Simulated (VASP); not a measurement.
# Mg on the Ga site in GaN

Aim: the formation energy and local structure of Mg on the Ga site in GaN. The start is a cell from a database of measured crystal structures.

Calculated with VASP 6.6.1; PBEsol; plane waves and PAW (Ga, N), in the first sound run; inputs show where later runs differ.

The experiments to compare with:

For GaN, wurtzite (bulk w-GaN, literature), “Vacancy defect in bulk and at (10overline10) surface of GaN: A combined first-principles theoretical and experimental analysis” (2017, arxiv:1710.05670) quotes earlier work: lattice constant a (a, Expt. column of Table I) 3.189 Å; lattice constant c (c, Expt. column of Table I) 5.186 Å.

For GaN, wurtzite (bulk crystal), “Thermoelectric Properties of GaN with Carrier Concentration Modulation: An Experimental and Theoretical Investigation” (2020, arxiv:2008.11387) quotes earlier work: band gap (direct gap at Gamma, literature experimental value) 3.4 eV [Rounded literature gap quoted in passing in the theory part; sample, method and …].

The database entry behind the starting cell differs from later determinations by our own check (about 0.3 % short, ideal inner coordinate), so it need not match the best structure at ambient conditions.

## 1. The host crystal

Symmetry: P6_3mc, No. 186, hexagonal system. Conventional cell: a = 3.180 Å, b = 3.180 Å, c = 5.166 Å, α = 90.00°, β = 90.00°, γ = 120.00°. Nearest to Ga lie 4 N at 1.94 to 1.95 Å. N has 4 Ga at 1.94 to 1.95 Å nearest. Farther neighbours and most contacts between anions are not listed.

## 2. The host at zero pressure

The later steps need the crystal at this functional's own lattice; a raised cutoff keeps the stress reliable while the cell changes.

Contents of INCAR:

```
SYSTEM = GaN
PREC = Accurate
ENCUT = 520
EDIFF = 1E-06
NELM = 120
ISMEAR = 0
SIGMA = 0.05
LREAL = .FALSE.
ALGO = Normal
GGA = PS
NBANDS = 14
LORBIT = 11
LWAVE = .FALSE.
LCHARG = .FALSE.
IBRION = 2
NSW = 40
ISIF = 3
EDIFFG = -0.02
POTIM = 0.4
```

Contents of POSCAR:

```
GaN
1.0
    3.1800000000      0.0000000000      0.0000000000
   -1.5900000000      2.7539607840      0.0000000000
    0.0000000000      0.0000000000      5.1660000000
Ga N
2 2
Direct
    0.6666666667      0.3333333333      0.5000000000
    0.3333333333      0.6666666667      0.0000000000
    0.6666666667      0.3333333333      0.8750000000
    0.3333333333      0.6666666667      0.3750000000
```

Contents of KPOINTS:

```
Automatic mesh
0
Gamma
5 5 3
0 0 0
```

Potentials, in the order of the species: Ga and N (PBE family, release 64).

The run is started by

```sh
> export OMP_NUM_THREADS=5
> mpirun -np 1 vasp_std
```

Output:

```text
[banner, memory and clock lines left out]
running    1 mpi-ranks, on    1 nodes
 distrk:  each k-point on    1 cores,    1 groups
 distr:  one band on    1 cores,    1 groups
 Offloading initialized ...    1 GPUs detected
 POSCAR found type information on POSCAR GaN
 POSCAR found :  2 types and       4 ions
|                                                                             |
|               ----> ADVICE to this user running VASP <----                  |
|                                                                             |
|     You enforced a specific xc type in the INCAR file but a different       |
|     [... a line on the potential file left out ...]
|     I HOPE YOU KNOW WHAT YOU ARE DOING!                                     |
|                                                                             |

 LDA part: xc-table for (Slater+PW92), standard interpolation
 POSCAR, INCAR and KPOINTS ok, starting setup
 FFT: planning ... GRIDC
 FFT: planning ... GRID_SOFT
 FFT: planning ... GRID
 WAVECAR not read
 entering main loop
       N       E                     dE             d eps       ncg     rms          rms(c)
DAV:   1     0.543983235498E+02    0.54398E+02   -0.74935E+03   280   0.103E+03
DAV:   2    -0.258344454276E+02   -0.80233E+02   -0.72851E+02   390   0.203E+02
DAV:   3    -0.299122360999E+02   -0.40778E+01   -0.40542E+01   364   0.485E+01
DAV:   4    -0.299457172905E+02   -0.33481E-01   -0.33443E-01   322   0.476E+00
DAV:   5    -0.299460868713E+02   -0.36958E-03   -0.36956E-03   358   0.455E-01    0.129E+01
DAV:   6    -0.262097943240E+02    0.37363E+01   -0.99081E+00   334   0.234E+01    0.537E+00
DAV:   7    -0.261427736053E+02    0.67021E-01   -0.64629E-01   286   0.595E+00    0.309E+00
DAV:   8    -0.260712746477E+02    0.71499E-01   -0.65729E-02   304   0.225E+00    0.381E-01
DAV:   9    -0.260675521550E+02    0.37225E-02   -0.83173E-03   382   0.733E-01    0.158E-01
DAV:  10    -0.260677992970E+02   -0.24714E-03   -0.92651E-04   280   0.216E-01    0.429E-02
DAV:  11    -0.260677860049E+02    0.13292E-04   -0.29622E-05   370   0.449E-02    0.164E-02
DAV:  12    -0.260677859416E+02    0.63328E-07   -0.53252E-06   304   0.183E-02
   1 F= -.26067786E+02 E0= -.26067786E+02  d E =-.260678E+02
 curvature:   0.00 expect dE= 0.000E+00 dE for cont linesearch  0.000E+00
 trial: gam= 0.00000 g(F)=  0.443E-02 g(S)=  0.153E+00 ort = 0.000E+00 (trialstep = 0.100E+01)
 search vector abs. value=  0.157E+00
 bond charge predicted
       N       E                     dE             d eps       ncg     rms          rms(c)
DAV:   1    -0.262857776736E+02   -0.21799E+00   -0.41409E+00   286   0.170E+01    0.310E+00
DAV:   2    -0.260938541864E+02    0.19192E+00   -0.54218E-01   298   0.577E+00    0.784E-01
DAV:   3    -0.260904437112E+02    0.34105E-02   -0.33409E-02   298   0.143E+00    0.380E-01
DAV:   4    -0.260875617187E+02    0.28820E-02   -0.19812E-03   322   0.372E-01    0.113E-01
DAV:   5    -0.260872651821E+02    0.29654E-03   -0.57861E-04   322   0.181E-01    0.538E-02
DAV:   6    -0.260872570726E+02    0.81095E-05   -0.48800E-05   310   0.568E-02    0.135E-02
DAV:   7    -0.260872535261E+02    0.35465E-05   -0.10885E-05   316   0.236E-02    0.277E-03
DAV:   8    -0.260872535709E+02   -0.44770E-07   -0.52645E-07   164   0.621E-03
   2 F= -.26087254E+02 E0= -.26087254E+02  d E =-.194676E-01
[...]
3 F= -.26111071E+02 E0= -.26111071E+02  d E =-.432855E-01
[...]
4 F= -.26111051E+02 E0= -.26111051E+02  d E =-.432647E-01
 curvature:  -0.31 expect dE=-0.791E-04 dE for cont linesearch -0.205E-04
 ZBRENT: accuracy reached
 trial: gam= 0.00000 g(F)=  0.293E-04 g(S)=  0.226E-03 ort =-0.322E-02 (trialstep = 0.915E+00)
 search vector abs. value=  0.255E-03
 bond charge predicted
       N       E                     dE             d eps       ncg     rms          rms(c)
DAV:   1    -0.261113138350E+02   -0.26243E-03   -0.70055E-03   280   0.696E-01    0.699E-02
DAV:   2    -0.261112137298E+02    0.10011E-03   -0.18687E-04   352   0.116E-01    0.308E-02
DAV:   3    -0.261111934862E+02    0.20244E-04   -0.33134E-05   334   0.424E-02    0.113E-02
DAV:   4    -0.261111895705E+02    0.39157E-05   -0.69596E-06   352   0.208E-02    0.310E-03
DAV:   5    -0.261111894301E+02    0.14042E-06   -0.10342E-06   152   0.855E-03
   5 F= -.26111189E+02 E0= -.26111189E+02  d E =-.138835E-03
 trial-energy change:   -0.000139  1 .order   -0.000137   -0.000233   -0.000040
 step:   1.1056(harm=  1.1056)  dis= 0.00059  next Energy=   -26.111191 (dE=-0.141E-03)
 reached required accuracy - stopping structural energy minimisation
```

Elapsed: 11 s, on 1 × NVIDIA H100 80GB HBM3, 81559 MiB with 1 MPI rank of AMD EPYC 7R13 (Zen 3), card shared with another run, shared host; peak memory 1.7 GiB.

Lines that name or quote the potential files are left out of all logs, and their timing lines are given in words.

Parts of OUTCAR (step 2):

```text
ion  position               nearest neighbor table
   1  0.667  0.333  0.500-   3 1.94   4 1.95   4 1.95   4 1.95   2 3.17   2 3.17   2 3.17   2 3.17
                             2 3.17   2 3.17
   2  0.333  0.667  0.000-   4 1.94   3 1.95   3 1.95   3 1.95   1 3.17   1 3.17   1 3.17   1 3.17
                             1 3.17   1 3.17
   3  0.667  0.333  0.875-   1 1.94   2 1.95   2 1.95   2 1.95
   4  0.333  0.667  0.375-   2 1.94   1 1.95   1 1.95   1 1.95

  LATTYP: Found a hexagonal cell.
 ALAT       =     3.1800000000
 C/A-ratio  =     1.6245283019

 Subroutine GETGRP returns: Found 12 space group operations
 (whereof  6 operations were pure point group operations)

The static configuration has the point symmetry C_3v.
 The point group associated with its full space group is C_6v.

 Found     10 irreducible k-points:

   k-points           NKPTS =     10   k-points in BZ     NKDIM =     10   number of bands    NBANDS=     14

   dimension x,y,z NGX =    24 NGY =   24 NGZ =   40
   dimension x,y,z NGXF=    48 NGYF=   48 NGZF=   80

   ENCUT  =  520.0 eV  38.22 Ry    6.18 a.u.   5.91  5.91  9.61*2*pi/ulx,y,z

   NELECT =      16.0000    total number of electrons

 k-points in reciprocal lattice and weights: Automatic mesh
   0.00000000  0.00000000  0.00000000       0.013
   0.20000000  0.00000000  0.00000000       0.080
   0.40000000  0.00000000  0.00000000       0.080
   0.20000000  0.20000000  0.00000000       0.080
   0.40000000  0.20000000  0.00000000       0.080
   0.00000000  0.00000000  0.33333333       0.027
   0.20000000  0.00000000  0.33333333       0.160
   0.40000000  0.00000000  0.33333333       0.160
   0.20000000  0.20000000  0.33333333       0.160
   0.40000000  0.20000000  0.33333333       0.160

 average (electrostatic) potential at core
       1 -12.8746       2 -12.8746       3 -64.5696       4 -64.5696

 E-fermi :   2.8730

 k-point     1 :       0.0000    0.0000    0.0000
  band No.  band energies     occupation
    ...
      4       1.6301      2.00000
      5       1.6301      2.00000
      6       2.6006      2.00000
      7       2.6332      2.00000
      8       2.6332      2.00000
      9       4.3889      0.00000
     10       6.7226      0.00000
     11      11.6375      0.00000
     12      12.3643      0.00000
     13      12.3643      0.00000
    ...

 k-point     2 :       0.2000    0.0000    0.0000
  band No.  band energies     occupation
    ...
      4      -0.5797      2.00000
      5       0.3967      2.00000
      6       0.9672      2.00000
      7       2.1928      2.00000
      8       2.3077      2.00000
      9       6.2953      0.00000
     10       8.2643      0.00000
     11      10.2965      0.00000
     12      11.2175      0.00000
     13      12.6809      0.00000
    ...

 k-point     3 :       0.4000    0.0000    0.0000
  band No.  band energies     occupation
    ...
      4      -2.2920      2.00000
      5      -1.6879      2.00000
      6       0.1252      2.00000
      7       0.9092      2.00000
      8       1.7671      2.00000
      9       7.5405      0.00000
     10       8.0849      0.00000
     11       8.8211      0.00000
     12      10.9567      0.00000
     13      12.7760      0.00000
    ...

  Total        0.0368139      0.0368139      0.0001708      0.0000000     -0.0000000      0.0000000
  in kB        1.2568000      1.2568000      0.0058321      0.0000000     -0.0000000      0.0000000
  external PRESSURE =       0.8398107 kB  Pullay stress =       0.0000000 kB

  energy-cutoff  :      520.00
  volume of cell :       46.93
      direct lattice vectors                 reciprocal lattice vectors
     3.217436746  0.000000000 -0.000000000     0.310806421  0.179444171  0.000000000
    -1.608718373  2.786381957  0.000000000    -0.000000000  0.358888342 -0.000000000
    -0.000000000  0.000000000  5.234860776     0.000000000  0.000000000  0.191027048

 POSITION                                       TOTAL-FORCE (eV/Angst)
 -----------------------------------------------------------------------------------
      1.60872      0.92879      2.61306         0.000000      0.000000     -0.018240
     -0.00000      1.85759      5.23049         0.000000      0.000000     -0.018240
      1.60872      0.92879      4.58488        -0.000000      0.000000      0.018240
     -0.00000      1.85759      1.96745        -0.000000     -0.000000      0.018240
 -----------------------------------------------------------------------------------
    total drift:                               -0.000000      0.000000      0.000185

  FREE ENERGIE OF THE ION-ELECTRON SYSTEM (eV)
  ---------------------------------------------------
  free  energy   TOTEN  =       -26.1111894301 eV

  energy  without entropy=      -26.1111894301  energy(sigma->0) =      -26.11118943

 reached required accuracy - stopping structural energy minimisation

 total charge
# of ion       s       p       d       tot
------------------------------------------
    1        1.016   1.406   0.375   2.797
    2        1.016   1.406   0.375   2.797
    3        1.220   2.485   0.000   3.705
    4        1.220   2.485   0.000   3.705
--------------------------------------------------
tot          4.472   7.782   0.750  13.004

[... 3 further parts left out ...]
```

CONTCAR:

```
GaN
    1.000000000000000
     3.2174367460526936    0.0000000000000000   -0.0000000000000000
    -1.6087183730263468    2.7863819571154402    0.0000000000000000
    -0.0000000000000000    0.0000000000000000    5.2348607764348847
  Ga              N
     2     2
Direct
     0.6666666667000030    0.3333333332999970    0.4991642281645387
     0.3333333332999970    0.6666666667000030    0.9991642281645388
     0.6666666667000030    0.3333333332999970    0.8758357718354612
     0.3333333332999970    0.6666666667000030    0.3758357718354613
```

The gap is read on the k-mesh alone, so it is an upper bound where the band edges lie off the mesh. The PAW data sets were made with PBE, which is usual practice but a small mismatch for other functionals. The data set Ga keeps the semicore shell frozen, which is cheaper and a little less accurate. The run keeps the 12 symmetry operations of its start, so it cannot find a distortion of lower symmetry.

The steps of the relaxation:

| step | energy less that of the first step (eV) | largest force (eV/Å) | pressure (GPa) | volume (Å³) |
| --- | --- | --- | --- | --- |
| 1 | 0.0000 | 0.1694 | 8.09 | 45.24 |
| 2 | -0.0195 | 0.0686 | -5.32 | 48.30 |
| 3 | -0.0433 | 0.0161 | 0.03 | 46.95 |
| 4 | -0.0433 | 0.0138 | -0.16 | 46.99 |
| 5 | -0.0434 | 0.0182 | 0.08 | 46.93 |

| conventional cell, symmetrised | before | after | change |
| --- | --- | --- | --- |
| a (Å) | 3.180 | 3.217 | +1.2 % |
| b (Å) | 3.180 | 3.217 | +1.2 % |
| c (Å) | 5.166 | 5.235 | +1.3 % |
| volume (Å³/atom) | 11.31 | 11.73 | +3.7 % |

The relaxed structure:

```xyz
4
Lattice="3.2174 0.0000 0.0000 -1.6087 2.7864 0.0000 0.0000 0.0000 5.2349" Properties=species:S:1:pos:R:3 pbc="T T T"
Ga    1.6087    0.9288    2.6131
Ga    0.0000    1.8576   -0.0044
N     1.6087    0.9288    4.5849
N     0.0000    1.8576    1.9674
```

A gap read on the k-mesh alone can miss the band edges.

Numbers from this step:

```
electronic cycles                               : 34
electrons                                       : 16
free energy (TOTEN)                             : -26.11 eV
Fermi energy                                    : 2.873 eV
labelled metallic, from the levels on this mesh : no
gap on the k-mesh                               : 1.756 eV
least direct gap on the k-mesh                  : 1.756 eV
```

The run ended after 5 ionic steps, 0.043 eV below its first step, once forces and stress met EDIFFG = -0.02.

[end of part 1 of 8]

[Lines on the potential files, build, host, timing and source positions are cut from VASP's logs without a mark.]

[Logs are printed without paths, hosts, clocks, repeated set-up lines and the standing remarks that a program may print on its own settings, such as how far it seeks lower states.]

[Hosts, paths, dates, database ids (printed as entryN), source tags and the programs' standing remarks are cut or masked in the printed files.]

[In band tables of VASP the shares of atoms and orbitals are scaled to a sum of 1 inside the atoms' spheres.]

[Runs that stopped without an error message from VASP are left out.]
